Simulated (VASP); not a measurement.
# MnCl2 (R-3m) in VASP: single point with PBEsol+U

Aim: the single point of MnCl2 with PBEsol+U.

Program: VASP 6.6.1. These are calculated values, not measurements. Logs are shortened: lines on timing, memory, paths and dates and some standing lists are left out, and cuts for length are marked.

### Step 1. The cell of the first run

Symmetry: R-3m, No. 166, trigonal system. The conventional cell has a = 3.686 Å, b = 3.686 Å, c = 17.470 Å, α = 90.00°, β = 90.00°, γ = 120.00°. Within 3.4 Å of Mn (site symmetry -3m) lie 6 Cl at 2.58 Å. Cl (site symmetry 3m) has 3 Mn at 2.58 Å within 3.4 Å.

### Step 2. Single point, PBEsol+U, collinear spin, ferromagnetic start

File INCAR:

```
ALGO = Normal
EDIFF = 1E-6
ENCUT = 600
GGA = PS
GGA_COMPAT = False
ISIF = 2
ISMEAR = 0
ISPIN = 2
LASPH = True
LCHARG = False
LDAU = True
LDAUJ = 0.5 0
LDAUL = 2 -1
LDAUPRINT = 1
LDAUTYPE = 1
LDAUU = 8 0
LMAXMIX = 4
LORBIT = 11
LREAL = False
LWAVE = False
MAGMOM = 5 0 0
NBANDS = 26
NELM = 200
PREC = Accurate
SIGMA = 0.05
```

File KPOINTS:

```
k-points
0
Gamma
  6 6 6
```

File POSCAR:

```
MnCl2
1.0
    1.8430003400      1.0640567400      5.8233308300
   -1.8430003400      1.0640567400      5.8233308300
    0.0000000000     -2.1281134900      5.8233308300
Mn Cl
1 2
Direct
    0.0000000000      0.0000000000      0.0000000000
    0.2500000000      0.2500000000      0.2500000000
    0.7500000000      0.7500000000      0.7500000000
```

Potentials or basis: VASP PAW PBE potentials, release 64 (Mn_sv, Cl).

Command:

```sh
$ cat potpaw_PBE.64/Mn_sv/POTCAR potpaw_PBE.64/Cl/POTCAR > POTCAR
$ mpirun -np 1 vasp_std > vasp.out
```

OUTCAR:

```text
EDIFF = 1E-6
   ENCUT = 600
   GGA = PS
   ISIF = 2
   ISMEAR = 0
   ISPIN = 2
   LASPH = True
   LORBIT = 11
   LREAL = False
   NELM = 200
   PREC = Accurate

 ion  position               nearest neighbor table
   1  0.000  0.000  0.000-   3 2.58   3 2.58   2 2.58   2 2.58   3 2.58   2 2.58
   2  0.250  0.250  0.250-   1 2.58   1 2.58   1 2.58
   3  0.750  0.750  0.750-   1 2.58   1 2.58   1 2.58

  LATTYP: Found a trigonal (rhomboedric) cell.
 ALAT       =     6.2000039480
 COS(alpha) =     0.8232754459

  Lattice vectors:

 A1 = (   1.8430003400,   1.0640567400,   5.8233308300)
 A2 = (  -1.8430003400,   1.0640567400,   5.8233308300)
 A3 = (   0.0000000000,  -2.1281134900,   5.8233308300)

Analysis of symmetry for initial positions (statically):
=====================================================================
 Subroutine PRICEL returns:
 Original cell was already a primitive cell.

 Routine SETGRP: Setting up the symmetry group for a
 trigonal (rhombohedral) supercell.

 Subroutine GETGRP returns: Found 12 space group operations
 (whereof 12 operations were pure point group operations)
 out of a pool of 12 trial point group operations.

The static configuration has the point symmetry D_3d.

Analysis of symmetry for dynamics (positions and initial velocities):
=====================================================================
 Subroutine PRICEL returns:
 Original cell was already a primitive cell.

 Routine SETGRP: Setting up the symmetry group for a
 trigonal (rhombohedral) supercell.

 Subroutine GETGRP returns: Found 12 space group operations
 (whereof 12 operations were pure point group operations)
 out of a pool of 12 trial point group operations.

The dynamic configuration has the point symmetry D_3d.

Analysis of structural, dynamic, and magnetic symmetry:
=====================================================================
 Subroutine PRICEL returns:
 Original cell was already a primitive cell.

 Routine SETGRP: Setting up the symmetry group for a
 trigonal (rhombohedral) supercell.

 Subroutine GETGRP returns: Found 12 space group operations
 (whereof 12 operations were pure point group operations)
 out of a pool of 12 trial point group operations.

The overall configuration has the point symmetry D_3d.

 Subroutine INISYM returns: Found 12 space group operations
 (whereof 12 operations are pure point group operations),
 and found     1 'primitive' translations

----------------------------------------------------------------------------------------

                                     Primitive cell

  volume of cell :      68.5193

  direct lattice vectors                    reciprocal lattice vectors
     1.843000340  1.064056740  5.823330830     0.271296749  0.156633251  0.057241009
    -1.843000340  1.064056740  5.823330830    -0.271296749  0.156633251  0.057241009
     0.000000000 -2.128113490  5.823330830     0.000000000 -0.313266501  0.057241009

  length of vectors
     6.200003948  6.200003948  6.200003950     0.318453190  0.318453190  0.318453190

  position of ions in fractional coordinates (direct lattice)
     0.000000000  0.000000000  0.000000000
     0.250000000  0.250000000  0.250000000
     0.750000000  0.750000000  0.750000000

  ion indices of the primitive-cell ions
   primitive index   ion index
                 1           1
                 2           2
                 3           3

----------------------------------------------------------------------------------------

 KPOINTS: k-points

Automatic generation of k-mesh.
[... 71 lines left out ...]
   NFREE  =      0    steps in history (QN), initial steepest desc. (CG)
   ISIF   =      2    stress and relaxation
   ISYM   =      2    0-nonsym 1-usesym 2-fastsym
   POTIM  = 0.5000    time-step for ionic-motion
   TEBEG  =    0.0;   TEEND  =   0.0 temperature during run
   PSTRESS=    0.0 pullay stress
   NELECT =      29.0000    total number of electrons
   NUPDOWN=      -1.0000    fix difference up-down
   EMIN   =  10.00;   EMAX   =-10.00  energy-range for DOS
   EFERMI =   0.00;   METHOD = LEGACY
   ISMEAR =     0;   SIGMA  =   0.05  broadening in eV -4-tet -1-fermi 0-gaus
   EFERMI_NEDOS =   21; number of points for ismear=-14 and -15
   IALGO  =     38    algorithm
   IMIX   =      4    mixing-type and parameters
     AMIX     =   0.40;   BMIX     =  1.00
     AMIX_MAG =   1.60;   BMIX_MAG =  1.00
  volume/ion in A,a.u.               =      22.84       154.13
  Fermi-wavevector in a.u.,A,eV,Ry     =   1.229145  2.322748 20.555654  1.510798
  Thomas-Fermi vector in A             =   2.364044
   LORBIT       =     11    0 simple, 1 ext, 2 COOP (PROOUT), +10 PAW based schemes
 LDA+U is selected, type is set to LDAUTYPE =  1
   angular momentum for each species LDAUL =     2   -1
   U (eV)           for each species LDAUU =   8.0  0.0
   J (eV)           for each species LDAUJ =   0.5  0.0
   GGA     = PS    functional components
   LHFCALC =     F    Hartree Fock is set to
   AEXX    =    0.0000 exact exchange contribution
   IVDW    =     0    specifies the selected vdW correction
   LEPSILON=     F    determine dielectric tensor
   LRPA    =     F    only Hartree local field effects (RPA)
 spin polarized calculation
 Gauss-broadening in eV      SIGMA  =   0.05
  energy-cutoff  :      600.00
  volume of cell :       68.52
 maximum number of plane-waves:      2306
 NGX is ok and might be reduce to    50
   NGX = 25   NGY = 25   NGZ = 25

atom =   1  type =  1  l = 2

 onsite density matrix

spin component  1

  0.9422  0.0000  0.0000  0.0107  0.0000
  0.0000  0.9497 -0.0000  0.0000  0.0107
  0.0000 -0.0000  0.9359 -0.0000  0.0000
  0.0107  0.0000 -0.0000  0.9497 -0.0000
  0.0000  0.0107  0.0000 -0.0000  0.9422

spin component  2

  0.0166  0.0000  0.0000  0.0138 -0.0000
  0.0000  0.0243  0.0000  0.0000  0.0138
  0.0000  0.0000  0.0058  0.0000  0.0000
  0.0138  0.0000  0.0000  0.0243  0.0000
 -0.0000  0.0138  0.0000  0.0000  0.0166

 occupancies and eigenvectors

  o =  0.0058  v =  0.0000  0.0000  0.0000  0.0000  0.0000  0.0000  0.0000  1.0000 -0.0000 -0.0000      0.0000  0.0000  0.0000  0.0000  0.0000  0.0000  0.0000  0.0000  0.0000  0.0000
  o =  0.0061  v =  0.0000  0.0000  0.0000  0.0000  0.0000  0.0000 -0.6053  0.0000 -0.0000  0.7960      0.0000  0.0000  0.0000  0.0000  0.0000  0.0000  0.0000  0.0000  0.0000  0.0000
  o =  0.0061  v =  0.0000  0.0000  0.0000  0.0000  0.0000 -0.7960 -0.0000  0.0000  0.6053  0.0000      0.0000  0.0000  0.0000  0.0000  0.0000  0.0000  0.0000  0.0000  0.0000  0.0000
  o =  0.0348  v =  0.0000  0.0000  0.0000  0.0000  0.0000  0.6053 -0.0000  0.0000  0.7960 -0.0000      0.0000  0.0000  0.0000  0.0000  0.0000  0.0000  0.0000  0.0000  0.0000  0.0000
  o =  0.0348  v =  0.0000  0.0000  0.0000  0.0000  0.0000  0.0000 -0.7960 -0.0000 -0.0000 -0.6053      0.0000  0.0000  0.0000  0.0000  0.0000  0.0000  0.0000  0.0000  0.0000  0.0000
  o =  0.9346  v =  0.0000  0.5800  0.0000  0.0000 -0.8146  0.0000  0.0000  0.0000  0.0000  0.0000      0.0000  0.0000  0.0000  0.0000  0.0000  0.0000  0.0000  0.0000  0.0000  0.0000
  o =  0.9346  v = -0.8146  0.0000  0.0000  0.5800  0.0000  0.0000  0.0000  0.0000  0.0000  0.0000      0.0000  0.0000  0.0000  0.0000  0.0000  0.0000  0.0000  0.0000  0.0000  0.0000
  o =  0.9359  v =  0.0000  0.0000 -1.0000  0.0000 -0.0000  0.0000  0.0000  0.0000  0.0000  0.0000      0.0000  0.0000  0.0000  0.0000  0.0000  0.0000  0.0000  0.0000  0.0000  0.0000
  o =  0.9573  v = -0.5800  0.0000 -0.0000 -0.8146 -0.0000  0.0000  0.0000  0.0000  0.0000  0.0000      0.0000  0.0000  0.0000  0.0000  0.0000  0.0000  0.0000  0.0000  0.0000  0.0000
  o =  0.9573  v =  0.0000  0.8146  0.0000 -0.0000  0.5800  0.0000  0.0000  0.0000  0.0000  0.0000      0.0000  0.0000  0.0000  0.0000  0.0000  0.0000  0.0000  0.0000  0.0000  0.0000

 number of electron      28.9999999 magnetization       5.0000000

 Free energy of the ion-electron system (eV)
  ---------------------------------------------------
  ext. energy  EPLUGINS =         0.00000000
  ---------------------------------------------------
  free energy    TOTEN  =       -14.74946313 eV

  energy without entropy =      -14.74946313  energy(sigma->0) =      -14.74946313

 E-fermi :   2.1783     XC(G=0):  -9.1856

 val. band max:        1.8239504925   @ k =   0.5000   0.5000   0.5000
 cond. band min:       6.0410406769   @ k =   0.0000   0.0000   0.0000
 fundamental gap:      4.2170901844
 Fermi energy:         2.1782598656

 spin component 1

 k-point     1 :       0.0000    0.0000    0.0000
  band No.  band energies     occupation
      1     -77.9512      1.00000
      2     -46.8232      1.00000
      3     -46.8230      1.00000
      4     -46.8230      1.00000
      5     -12.3390      1.00000
      6     -11.5456      1.00000
[... 1385 lines left out ...]
     25      16.2652      0.00000
     26      17.2847      0.00000

 [... further k-points ...]

------------------------ aborting loop because EDIFF is reached ----------------------------------------

  FORCE on cell =-STRESS in cart. coord.  units (eV):
  Direction    XX          YY          ZZ          XY          YZ          ZX
  --------------------------------------------------------------------------------------
  -------------------------------------------------------------------------------------
  Total       -0.6000289     -0.6000289     -0.9910343      0.0000000      0.0000000      0.0000000
  in kB      -14.0303918    -14.0303918    -23.1732184      0.0000000      0.0000000      0.0000000
  external PRESSURE =     -17.0780007 kB  Pullay stress =       0.0000000 kB

 VOLUME and BASIS-vectors are now :
 -----------------------------------------------------------------------------
  energy-cutoff  :      600.00
  volume of cell :       68.52
      direct lattice vectors                 reciprocal lattice vectors
     1.843000340  1.064056740  5.823330830     0.271296749  0.156633251  0.057241009
    -1.843000340  1.064056740  5.823330830    -0.271296749  0.156633251  0.057241009
     0.000000000 -2.128113490  5.823330830     0.000000000 -0.313266501  0.057241009

 POSITION                                       TOTAL-FORCE (eV/Angst)
 -----------------------------------------------------------------------------------
      0.00000      0.00000      0.00000         0.000000      0.000000      0.000000
      0.00000     -0.00000      4.36750        -0.000000     -0.000000      0.439646
      0.00000     -0.00000     13.10249        -0.000000      0.000000     -0.439646
 -----------------------------------------------------------------------------------
    total drift:                               -0.000000     -0.000000     -0.000000

  FREE ENERGIE OF THE ION-ELECTRON SYSTEM (eV)
  ---------------------------------------------------
  free  energy   TOTEN  =       -14.7494631275 eV

  energy  without entropy=      -14.7494631275  energy(sigma->0) =      -14.74946313

 total charge

# of ion       s       p       d       tot
------------------------------------------
    1        2.109   6.000   4.782  12.891
    2        1.589   3.514   0.000   5.103
    3        1.589   3.514   0.000   5.103
--------------------------------------------------
tot          5.287  13.028   4.782  23.097

 magnetization (x)

# of ion       s       p       d       tot
------------------------------------------
    1        0.022   0.014   4.609   4.646
    2        0.005   0.028   0.000   0.033
    3        0.005   0.028   0.000   0.033
--------------------------------------------------
tot          0.032   0.070   4.609   4.711
```

Wall time 3.5 min (1 thread of Intel Xeon 6975P-C (Granite Rapids), shared host); peak memory 0.47 GiB.

What came out:

```yaml
Free_energy: -14.7495 eV
Pressure: -1.7 GPa
Largest_force: 0.440 eV/Å
Band_gap_on_the_k_mesh: 4.22 eV (least direct gap 4.34 eV)
Net_moment: 5.00 μB per cell
Site_moments: Mn +4.65; Cl +0.03 μB
Valence_electrons_inside_the_program's_atomic_spheres: Mn 12.89; Cl 5.10
```

Forces in eV/Å, atoms in the order of the input:
```
Mn   0.000  0.000  0.000
Cl   0.000  0.000  0.440
Cl   0.000  0.000 -0.440
```

Stress tensor (GPa, compression positive):
```
-1.40  0.00  0.00
 0.00 -1.40  0.00
 0.00  0.00 -2.32
```

Levels at points of the mesh, in eV from the valence-band top:
Spin up:
| k point | band 14 | band 15 | band 16 | band 17 | band 18 | band 19 | band 20 | band 21 |
| --- | --- | --- | --- | --- | --- | --- | --- | --- |
| (0.00, 0.00, 0.00) | -0.71 | -0.46 | -0.12 | -0.12 | 4.22 | 6.19 | 9.49 | 9.49 |
| (0.50, 0.00, 0.00) | -1.93 | -1.58 | -0.72 | -0.34 | 6.10 | 7.32 | 9.03 | 9.28 |
| (0.50, 0.50, 0.00) | -1.79 | -1.54 | -0.07 | -0.03 | 5.31 | 6.43 | 8.30 | 9.67 |
| (0.50, 0.50, 0.50) | -0.84 | -0.84 | 0.00 | 0.00 | 5.50 | 6.29 | 9.84 | 9.84 |
Spin down:
```
           k point  band 8  band 9  band 10  band 11  band 12  band 13  band 14  band 15  band 16  band 17
(0.00, 0.00, 0.00)   -1.34   -1.34    -0.63    -0.63    -0.39     4.93     5.85     5.85     6.10     6.68
(0.50, 0.00, 0.00)   -2.92   -1.79    -1.79    -1.45    -1.44     5.03     6.73     6.76     7.04     7.22
(0.50, 0.50, 0.00)   -3.23   -1.66    -1.41    -1.21    -1.02     4.73     6.25     6.81     6.85     6.99
(0.50, 0.50, 0.50)   -1.74   -1.23    -1.23    -0.76    -0.76     5.51     5.89     5.89     6.72     6.72
```

Eigenvalues of the final occupation matrices:
```tsv
site	spin	trace	eigenvalues
site 1 d	1	4.72	0.93 0.93 0.94 0.96 0.96
site 1 d	2	0.09	0.01 0.01 0.01 0.03 0.03
```

Caveat: the PAW data sets were made with another functional, which shifts forces and pressure a little; a cell with one magnetic atom can't hold antiferromagnetic order, which such compounds often take. A k mesh can miss the band edges.
